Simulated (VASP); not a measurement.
# CrTe2 (P-3m1) in VASP: single point with PBEsol+D3(BJ)

Aim: the single point of CrTe2 with PBEsol+D3(BJ).

Everything below comes from runs of VASP 6.6.1. Logs are shortened: lines on timing, memory, paths and dates and some standing lists are left out, and cuts for length are marked.

**1. The cell of the first run**

It takes space group P-3m1 (No. 164, trigonal). Conventional cell: a = 3.863 Å, b = 3.863 Å, c = 6.200 Å, α = 90.00°, β = 90.00°, γ = 120.00°. Within 3.6 Å of Cr (site symmetry -3m) lie 6 Te at 2.71 Å. Te (site symmetry 3m) has 3 Cr at 2.71 Å within 3.6 Å.

**2. Single point, PBEsol+D3(BJ), collinear spin, ferromagnetic start**

INCAR

```
SYSTEM = CrTe2
ALGO     = Normal         ! electronic algorithm
EDIFF    = 1E-6           ! SCF threshold, eV
ENCUT    = 500            ! plane-wave cutoff, eV
GGA      = PS             ! functional
GGA_COMPAT= .False.      
ISIF     = 2              ! what is computed and relaxed
ISMEAR   = 0              ! smearing method
ISPIN    = 2              ! spin polarisation
IVDW     = 12             ! dispersion correction
LASPH    = .True.         ! aspherical terms in the spheres
LCHARG   = .False.        ! write CHGCAR
LMAXMIX  = 4              ! l up to which the mixer works
LORBIT   = 11             ! projections on sites
LREAL    = .False.        ! projectors in reciprocal space
LWAVE    = .False.        ! write WAVECAR
MAGMOM   = 2 0 0          ! initial moments
NBANDS   = 23             ! bands
NELM     = 200            ! most SCF steps
PREC     = Accurate       ! precision mode
SIGMA    = 0.1            ! smearing width, eV
```

KPOINTS

```
k-points
0
Gamma
  6 6 4
  0 0 0
```

POSCAR

```
CrTe2
1.0
    3.8632595900      0.0000000000      0.0000000000
   -1.9316297950      3.3456809460      0.0000000000
    0.0000000000      0.0000000000      6.1995532120
Cr Te
1 2
Direct
    0.0000000000      0.0000000000      0.5000000000
    0.3333333300      0.6666666700      0.2521245300
    0.6666666700      0.3333333300      0.7478754700
```

Potentials or basis: VASP PAW PBE potentials, release 64 (Cr_pv, Te).

On the command line:

```console
cat potpaw_PBE.64/Cr_pv/POTCAR potpaw_PBE.64/Te/POTCAR > POTCAR
mpirun -np 1 vasp_std > vasp.out
```

OUTCAR:

```text
SYSTEM = CrTe2
   EDIFF = 1E-6
   ENCUT = 500
   GGA = PS
   ISIF = 2
   ISMEAR = 0
   ISPIN = 2
   IVDW = 12
   LASPH = .True.
   LORBIT = 11
   LREAL = .False.
   NELM = 200
   PREC = Accurate
 IVDW          = 12

 ion  position               nearest neighbor table
   1  0.000  0.000  0.500-   2 2.71   3 2.71   2 2.71   3 2.71   3 2.71   2 2.71
   2  0.333  0.667  0.252-   1 2.71   1 2.71   1 2.71
   3  0.667  0.333  0.748-   1 2.71   1 2.71   1 2.71

  LATTYP: Found a hexagonal cell.
 ALAT       =     3.8632595900
 C/A-ratio  =     1.6047467346

  Lattice vectors:

 A1 = (   3.8632595900,   0.0000000000,   0.0000000000)
 A2 = (  -1.9316297950,   3.3456809460,   0.0000000000)
 A3 = (   0.0000000000,   0.0000000000,   6.1995532120)

Analysis of symmetry for initial positions (statically):
=====================================================================
 Subroutine PRICEL returns:
 Original cell was already a primitive cell.

 Routine SETGRP: Setting up the symmetry group for a
 hexagonal supercell.

 Subroutine GETGRP returns: Found 12 space group operations
 (whereof 12 operations were pure point group operations)
 out of a pool of 24 trial point group operations.

The static configuration has the point symmetry D_3d.

Analysis of symmetry for dynamics (positions and initial velocities):
=====================================================================
 Subroutine PRICEL returns:
 Original cell was already a primitive cell.

 Routine SETGRP: Setting up the symmetry group for a
 hexagonal supercell.

 Subroutine GETGRP returns: Found 12 space group operations
 (whereof 12 operations were pure point group operations)
 out of a pool of 24 trial point group operations.

The dynamic configuration has the point symmetry D_3d.

Analysis of structural, dynamic, and magnetic symmetry:
=====================================================================
 Subroutine PRICEL returns:
 Original cell was already a primitive cell.

 Routine SETGRP: Setting up the symmetry group for a
 hexagonal supercell.

 Subroutine GETGRP returns: Found 12 space group operations
 (whereof 12 operations were pure point group operations)
 out of a pool of 24 trial point group operations.

The overall configuration has the point symmetry D_3d.

[... 117 lines left out ...]
   IMIX   =      4    mixing-type and parameters
     AMIX     =   0.40;   BMIX     =  1.00
     AMIX_MAG =   1.60;   BMIX_MAG =  1.00
  volume/ion in A,a.u.               =      26.71       180.25
  Fermi-wavevector in a.u.,A,eV,Ry     =   1.095332  2.069877 16.323610  1.199751
  Thomas-Fermi vector in A             =   2.231653
   LORBIT       =     11    0 simple, 1 ext, 2 COOP (PROOUT), +10 PAW based schemes
   GGA     = PS    functional components
   LHFCALC =     F    Hartree Fock is set to
   AEXX    =    0.0000 exact exchange contribution
   IVDW    =    12    specifies the selected vdW correction
   LEPSILON=     F    determine dielectric tensor
   LRPA    =     F    only Hartree local field effects (RPA)
 spin polarized calculation
 Gauss-broadening in eV      SIGMA  =   0.10
  energy-cutoff  :      500.00
  volume of cell :       80.13
 maximum number of plane-waves:      2048
   NGX = 15   NGY = 15   NGZ = 23

 number of electron      23.9999985 magnetization       2.4537145

 Free energy of the ion-electron system (eV)
  ---------------------------------------------------
  ext. energy  EPLUGINS =         0.00000000
  ---------------------------------------------------
  free energy    TOTEN  =       -17.67043708 eV

  energy without entropy =      -17.65791546  energy(sigma->0) =      -17.66417627

 E-fermi :   5.9514     XC(G=0):  -9.9228

 val. band max:        5.9485077127   @ k =   0.3333   0.0000   0.5000
 cond. band min:       5.9655776640   @ k =   0.3333   0.1667   0.0000
 fundamental gap:      0.0170699513
 Fermi energy:         5.9513797682

 spin component 1

 k-point     1 :       0.0000    0.0000    0.0000
  band No.  band energies     occupation
      1     -37.7066      1.00000
      2     -37.6907      1.00000
      3     -37.6907      1.00000
      4      -6.2717      1.00000
      5      -4.4248      1.00000
      6       1.0040      1.00000
[... 613 lines left out ...]
     22      15.4907      0.00000
     23      15.8676      0.00000
 Fermi energy:         5.9513797682

 spin component 2

 k-point     1 :       0.0000    0.0000    0.0000
  band No.  band energies     occupation
      1     -34.9948      1.00000
      2     -34.9403      1.00000
      3     -34.9403      1.00000
      4      -6.3324      1.00000
      5      -4.5703      1.00000
      6       1.1586      1.00000
[... 613 lines left out ...]
     22      16.0625      0.00000
     23      16.0628      0.00000

------------------------ aborting loop because EDIFF is reached ----------------------------------------

 Edisp (eV)   -1.37347

 E8    (eV) :    -0.9263

  FORCE on cell =-STRESS in cart. coord.  units (eV):
  Direction    XX          YY          ZZ          XY          YZ          ZX
  --------------------------------------------------------------------------------------
  -------------------------------------------------------------------------------------
  Total      -3.41568    -3.41568    -3.16102     0.00000    -0.00000     0.00000
  in kB     -68.29502   -68.29502   -63.20322     0.00000    -0.00000     0.00000
  external pressure =      -66.60 kB  Pullay stress =        0.00 kB

 VOLUME and BASIS-vectors are now :
 -----------------------------------------------------------------------------
  energy-cutoff  :      500.00
  volume of cell :       80.13
      direct lattice vectors                 reciprocal lattice vectors
     3.863259590  0.000000000  0.000000000     0.258848772  0.149446408  0.000000000
    -1.931629795  3.345680946  0.000000000     0.000000000  0.298892816  0.000000000
     0.000000000  0.000000000  6.199553212     0.000000000  0.000000000  0.161301946

 POSITION                                       TOTAL-FORCE (eV/Angst)
 -----------------------------------------------------------------------------------
      0.00000      0.00000      3.09978         0.000000      0.000000      0.000000
     -0.00000      2.23045      1.56306         0.000000     -0.000000      0.165223
      1.93163      1.11523      4.63649        -0.000000      0.000000     -0.165223
 -----------------------------------------------------------------------------------
    total drift:                                0.000000     -0.000000      0.000000

  FREE ENERGIE OF THE ION-ELECTRON SYSTEM (eV)
  ---------------------------------------------------
  free  energy   TOTEN  =       -19.0439108397 eV

  energy  without entropy=      -19.0313892164  energy(sigma->0) =      -19.03765003

 total charge

# of ion       s       p       d       tot
------------------------------------------
    1        0.278   6.233   4.131  10.642
    2        1.386   1.937   0.038   3.361
    3        1.386   1.937   0.038   3.361
--------------------------------------------------
tot          3.051  10.107   4.206  17.364

 magnetization (x)

# of ion       s       p       d       tot
------------------------------------------
    1        0.040   0.024   2.700   2.763
    2       -0.005  -0.177   0.007  -0.175
    3       -0.005  -0.177   0.007  -0.175
--------------------------------------------------
tot          0.030  -0.330   2.713   2.413
```

stdout:

```text
POSCAR found type information on POSCAR CrTe
 POSCAR found :  2 types and       3 ions
 scaLAPACK will be used
 -----------------------------------------------------------------------------
|                                                                             |
|                                                                             |
|     You enforced a specific xc type in the INCAR file but a different       |
|     I HOPE YOU KNOW WHAT YOU ARE DOING!                                     |
|                                                                             |
 -----------------------------------------------------------------------------

 LDA part: xc-table for (Slater+PW92), standard interpolation
 POSCAR, INCAR and KPOINTS ok, starting setup
 FFT: planning ... GRIDC
 FFT: planning ... GRID_SOFT
 FFT: planning ... GRID
 WAVECAR not read
 entering main loop
```

Run time: 1.9 min. Hardware: 1 thread of Intel Xeon 8481C, shared host; peak memory 0.26 GiB.

Results:

```yaml
Free_energy: -19.0439 eV
Pressure: -6.7 GPa
Largest_force: 0.165 eV/Å
Net_moment: 2.45 μB per cell
Site_moments: Cr +2.76; Te -0.17 μB
Valence_electrons_inside_the_program's_atomic_spheres: Cr 10.64; Te 3.36
Dispersion_energy_per_atom: -0.458 eV
```

Forces in eV/Å, atoms in the order of the input:
```
Cr   0.000  0.000  0.000
Te   0.000  0.000  0.165
Te   0.000  0.000 -0.165
```

Stress tensor (GPa, compression positive):
```
-6.83  0.00  0.00
 0.00 -6.83  0.00
 0.00  0.00 -6.32
```

Levels at points of the mesh, in eV from the Fermi level:
Spin up:
```
           k point  band 11  band 12  band 13  band 14  band 15  band 16
(0.00, 0.00, 0.00)    -0.85     1.07     1.07     1.43     2.50     2.50
(0.50, 0.00, 0.00)    -1.31    -0.91    -0.77    -0.58     1.42     2.66
(0.00, 0.00, 0.50)    -1.13    -0.20     0.80     0.80     2.88     2.88
(0.50, 0.00, 0.50)    -0.88    -0.77    -0.63    -0.56     1.91     2.32
```
Spin down:
```tsv
k point	band 8	band 9	band 10	band 11	band 12	band 13	band 14	band 15
(0.00, 0.00, 0.00)	-1.50	0.96	0.96	1.26	1.31	1.31	1.59	3.40
(0.50, 0.00, 0.00)	-2.43	-1.80	-1.34	-1.34	1.04	1.95	2.04	2.79
(0.00, 0.00, 0.50)	-1.41	-1.41	0.67	0.67	1.30	1.30	1.98	3.78
(0.50, 0.00, 0.50)	-1.65	-1.64	-0.88	-0.60	0.93	1.92	2.07	3.01
```

Caveat: the cell stands under tension; an empty level that is flat over the whole mesh can mark a ghost state of the potentials, or a narrow d or f band; the PAW data sets were made with another functional, which shifts forces and pressure a little; spin-orbit coupling is left out, which moves the levels of the heavy elements; a cell with one magnetic atom can't hold antiferromagnetic order, which such compounds often take.
